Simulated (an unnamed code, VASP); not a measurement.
# Cross-check of Mg3PtN between VASP and the unnamed code

One calculation is typed for both programs; each brings its own data sets. How far apart do they land? The cell is taken from a series of runs on this material, whose earlier steps may have relaxed, scaled, displaced or heated it; both programs get it as it stands.

Program: the unnamed code. Level of theory: plane waves, with VASP 6.6.1 beside it; PBE. Results are calculated unless marked as measured.

The structure was built from a prototype and need not be the compound's stable phase.

## Step 1: Starting point

Symmetry: Pm-3m, No. 221, cubic system. Conventional cell: a = 3.996 Å, b = 3.996 Å, c = 3.996 Å, α = 90.00°, β = 90.00°, γ = 90.00°. Nearest to Pt lie 12 Mg at 2.83 Å. Nearest to Mg lie 2 N at 2.00 Å. N has 6 Mg at 2.00 Å nearest. As first built, before any earlier steps moved the atoms or strained the cell (in the runner's words): all Mn replaced by Mg and Pd replaced by Pt in the Pm-3m structure of Mn3PdN. Farther neighbours and most contacts between anions are not listed.

Structure file:

```
Pt Mg N
1.0
     3.99613    0.00000    0.00000
     0.00000    3.99613    0.00000
     0.00000    0.00000    3.99613
Pt Mg N
1 3 1
Direct
  0.00000 0.00000 0.00000
  0.50000 0.50000 0.00000
  0.50000 0.00000 0.50000
  0.00000 0.50000 0.50000
  0.50000 0.50000 0.50000
```

## Step 2: unnamed code: relaxation of cell and atoms, PBE

The unnamed code runs on its default PAW (the set named soft_2) files.

The relaxed volume is the usual yardstick between codes: in a stiff, nearly cubic crystal its relative difference is about their pressure difference at one cell divided by the bulk modulus.

Contents of input.yaml:

```yaml
crystal:
  lattice:
    - [3.99613445, 0.0, 0.0]
    - [0.0, 3.99613445, 0.0]
    - [0.0, 0.0, 3.99613445]
  atoms:
    - { symbol: Pt, position: [0.0, 0.0, 0.0] }
    - { symbol: Mg, position: [0.5, 0.5, 0.0] }
    - { symbol: Mg, position: [0.5, 0.0, 0.5] }
    - { symbol: Mg, position: [0.0, 0.5, 0.5] }
    - { symbol: "N", position: [0.5, 0.5, 0.5] }
kpoints:
  mp_grid: { grid: [6, 6, 6] }
scf:
  occupations: { method: fermi_dirac, width: 0.05 }
hamiltonian:
  xc: pbe
  pseudopotentials: { kind: paw }
output:
  forces: true
  stress: true
relax:
  f_tol: 0.02
  max_steps: 50
  cell: {}
```

On the command line:

```sh
$ dft run input.yaml --threads 2 --pin off --max-ram 5120MiB --backend cpu --events-out ev --progress --plain --runs-dir out
```

Numbers of over 12 decimals in the logs are rounded to 6 here.

The log of the run:

```text
Engine: dft, x86_64-unknown-linux-gnu
Pseudopotentials: kind: paw
Pseudopotential: Pt, paw, valence charge 18, recommended cutoff 420 eV (normal), Pt.paw
Pseudopotential: Mg, paw, valence charge 10, recommended cutoff 420 eV (normal), Mg.paw
Pseudopotential: N, paw, valence charge 5, recommended cutoff 420 eV (normal), N.paw
Functional definition: PBE
  parameter kappa = 0.804
  parameter beta = 0.066725
  exchange = pbe_x(kappa = kappa, mu = beta*pi^2/3)
  correlation = pbe_c(beta = beta)
Crystal: 5 atoms, lattice volume = 63.815 Å³
Basis set: ecut = 420 eV, 1237 PW (Γ), exchange–correlation on 54×54×54 points (8 copies of the dense FFT grid, shifted against one another)
Bands: 32, of which v1, the nominal top of the filled ones, is band 27 counted from 1 (26 counted from 0)
Symmetry: 48 space group operations
Space group: Pm-3m (ITA 221), of the structure as read, at distance tolerance 4.0e-5 Å
k-points: 20 of 216
Non-local potential: Pt, projectors of the file, l = 0: 3, l = 1: 2, l = 2: 2, l = 3: 1
Non-local potential: Mg, projectors of the file, l = 0: 3, l = 1: 2, l = 2: 1
Non-local potential: N, projectors of the file, l = 0: 2, l = 1: 2, l = 2: 1
PAW form: soft (Blöchl's): semilocal exchange-correlation on the pseudo side does not see the compensation charge
PAW one-centre angular grid: Pt, 590 points (default); XC on 64 Gauss nodes
PAW one-centre angular grid: Mg, 110 points (default); XC on 64 Gauss nodes
PAW one-centre angular grid: N, 110 points (default); XC on 64 Gauss nodes
Initial density: superposition of atomic densities (neutral atoms: chi_scale 0, normalization atom), corrected by the library's trained network
Initial wavefunctions: pseudopotential atomic-orbital guess
Functional: x = pbe(κ = 0.804, μ = 0.219515), c = pbe(β = 0.066725)
SCF iter   1: F=—  HF=-18680.991892 eV  |F-HF|=—  |Δ(HF+E_count)|=         —  Δρ=5.17e-3  dr2=2.69e-2  ethr=1.77e-3  ⟨swp⟩=6.2  Hψ=2549  notcnv=0
preconditioner: auto → Kerker (q_TF=auto, 2.645 Å⁻¹)  [metal: Δε(μ)=0.221 eV  Ē_g=9.288 eV  σ=0.050 eV  W_gap=0.50  n_scr=18 (ndim 8)  ℏωp=21.3 eV  f_vac=0.000  D(μ)=2.20/eV (n_scr^D=18)]
SCF iter   2: F=—  HF=-18680.988899 eV  |F-HF|=—  |Δ(HF+E_count)|=   2.99e-3  Δρ=2.01e-3  dr2=3.20e-3  ethr=5.08e-5  ⟨swp⟩=1.9  Hψ=974  notcnv=0
preconditioner: auto → Resta (q_TF=auto, 2.645 Å⁻¹)  ε∞=6.2  [insulator: Δε(μ)=0.219 eV  Ē_g=9.307 eV  σ=0.050 eV  W_gap=0.54  n_scr=18 (ndim 8)  ℏωp=21.3 eV  f_vac=0.000  D(μ)=2.22/eV (n_scr^D=18)  ε∞_Penn≈6.2]
SCF iter   3: F=—  HF=-18680.988341 eV  |F-HF|=—  |Δ(HF+E_count)|=   5.58e-4  Δρ=8.41e-4  dr2=4.39e-4  ethr=6.03e-6  ⟨swp⟩=1.9  Hψ=699  notcnv=0
SCF iter   4: F=—  HF=-18680.988269 eV  |F-HF|=—  |Δ(HF+E_count)|=   7.18e-5  Δρ=1.22e-4  dr2=7.03e-6  ethr=8.28e-7  ⟨swp⟩=2.0  Hψ=804  notcnv=0
SCF iter   5: F=—  HF=-18680.988671 eV  |F-HF|=—  |Δ(HF+E_count)|=   4.02e-4  Δρ=1.95e-5  dr2=1.36e-7  ethr=1.33e-8  ⟨swp⟩=2.0  Hψ=1137  notcnv=0
SCF iter   6: F=-18680.988671 eV  HF=-18680.988671 eV  |F-HF|=9.13e-10  |Δ(HF+E_count)|=   6.37e-8  Δρ=3.34e-6  dr2=3.17e-9  ethr=1.89e-10  ⟨swp⟩=4.0  Hψ=1994  notcnv=0
SCF 1 converged in 6 iterations: F = -18680.988671 eV  dr2 = 3.17e-9
  greatest PAW one-centre occupation: 1.000 electrons in one spin orbital (limit 2), on the Pt atom at site 0 (counted from 0), in its partial waves of l = 0
relax step   1: F+E_penalty+E_count = -18680.98867107 eV  Δ(F+E_penalty+E_count) = +0.000e0 eV  max|allowed force component| = 2.672e-29 eV/Å  Δτ_max = 0.0000 Å  P = +20.335 GPa  Ω = 63.815 Å³  (6 SCF iters, dr2 threshold 1.00e-7 eV, accepted)
[...]
relax step   6: F+E_penalty+E_count = -18681.57700049 eV  Δ(F+E_penalty+E_count) = -1.771e-2 eV  max|allowed force component| = 1.617e-29 eV/Å  Δτ_max = 0.0000 Å  P = +0.315 GPa  Ω = 74.169 Å³  stress off target by 3.15e-1 GPa  SCF on the basis re-selected at this cell (its energy is not comparable with the rows above)  (6 SCF iters)
[...]
relax step   7: F+E_penalty+E_count = -18681.57704840 eV  Δ(F+E_penalty+E_count) = -4.791e-5 eV  max|allowed force component| = 4.096e-30 eV/Å  Δτ_max = 0.0000 Å  P = +0.009 GPa  Ω = 74.404 Å³  energy of the carried Pulay correction = -1.899e-4 eV  (6 SCF iters, dr2 threshold 2.49e-7 eV, accepted)
[...]
relax step   8: F+E_penalty+E_count = -18681.57719269 eV  Δ(F+E_penalty+E_count) = -1.443e-4 eV  max|allowed force component| = 9.466e-30 eV/Å  Δτ_max = 0.0000 Å  P = +0.010 GPa  Ω = 74.404 Å³  stress off target by 9.89e-3 GPa  SCF on the basis re-selected at this cell (its energy is not comparable with the rows above)  (9 SCF iters)
basis re-selected at this cell: Δ(F+E_penalty+E_count) = -1.443e-4 eV, ΔP = +0.001 GPa vs the last step (what re-selecting the basis moved, of the pressure what is left beyond the Pulay correction that the steps carried, after the strain that the cell walked since its last selection, with what the two solves' SCF thresholds leave and, on support functions, any second-order correction that the steps lacked; it is no m [...]
SCF converged after 9 iterations
Free energy (F): -18681.577193 eV
Harris-Foulkes:  -18681.577193 eV  (|F-HF|=0.00e0)
Internal energy: -18681.556396 eV  (E = F + TS)
E sigma→0 (E₀):  -18681.566794 eV
Entropy (-TS):   -0.020797 eV (-4.159 meV/atom)
Fermi energy:    10.802442 eV
--- Per-component energies (eV) ---
  E_band       = -1229.511754
  E_kinetic    = 1000.999770
  E_local      = -6565.580670  (includes V_loc(G=0)·N_el)
  E_nonlocal   = 531.434077
  E_hartree    = 2344.590257
  E_xc         = -411.653606
  E_vxc        = -495.026774  (∫ρ·V_xc dr)
  E_paw        = -10457.601329  (= ΣΔE_a)
  E_vpaw       = -390.518972  (= ΣTr[D̂ρ^β])
  E_aug_tail   = 0.000299  (compensation charges beyond the density's cutoff)
  E_ewald      = -5123.745194
  E_smearing   = -0.020797  (= −TS)
  E_closure    = 0.000000  (closes the sum)
  Σ components = -18681.577193   (vs F -18681.577193, Δ=0.00e0)
--- Forces (eV/Å), atoms counted from 1 ---
  atom   1  Pt    -0.00000000    -0.00000000     0.00000000
  atom   2  Mg     0.00000000     0.00000000     0.00000000
  atom   3  Mg     0.00000000     0.00000000    -0.00000000
  atom   4  Mg    -0.00000000    -0.00000000     0.00000000
  atom   5  N      0.00000000    -0.00000000     0.00000000
  max |Σ_I F_I| component: 1.05e-29 eV/Å
--- Stress (GPa, compression-positive) ---
        0.009889      -0.000000       0.000000
        0.000000       0.009889       0.000000
        0.000000       0.000000       0.009889
  P = ⅓ Tr σ = 0.0099 GPa (0.099 kbar)
--- Relaxed structure (6 steps of the walk, 6 accepted, 2 SCFs on fresh bases) ---
  F+E_penalty+E_count = -18681.57719269 eV   max|allowed force component| = 9.466e-30 eV/Å   (the final SCF, on the basis selected at the relaxed cell)
  cell:  # Å, volume = 74.4042 Å³
    - [4.205966, 0, 0]
    - [0, 4.205966, 0]
    - [0, 0, 4.205966]
  atoms:
    - { symbol: Pt, position: [0, 0, 0] }
    - { symbol: Mg, position: [0.5, 0.5, 0] }
    - { symbol: Mg, position: [0.5, 0, 0.5] }
    - { symbol: Mg, position: [0, 0.5, 0.5] }
    - { symbol: N, position: [0.5, 0.5, 0.5] }
```

Wall time 4.7 s (2 threads of Intel Xeon 6975P-C (Granite Rapids), shared host); peak memory 0.44 GiB.

In the SCF lines HF is the Harris–Foulkes energy and dr2 the Hartree energy of the density residual, in eV; the loop may stop once dr2 is under the threshold and the program's other checks hold. Hψ counts applications of the Hamiltonian.

[end of part 1 of 2]

[Lines on the potential files, build, host, timing and source positions are cut from VASP's logs without a mark.]

[Logs are printed without paths, hosts, clocks, repeated set-up lines and the standing remarks that a program may print on its own settings, such as how far it seeks lower states.]

[Hosts, paths, dates, database ids (printed as entryN), source tags and the programs' standing remarks are cut or masked in the printed files.]

[VASP runs that did not converge can be left out without a line of their own.]
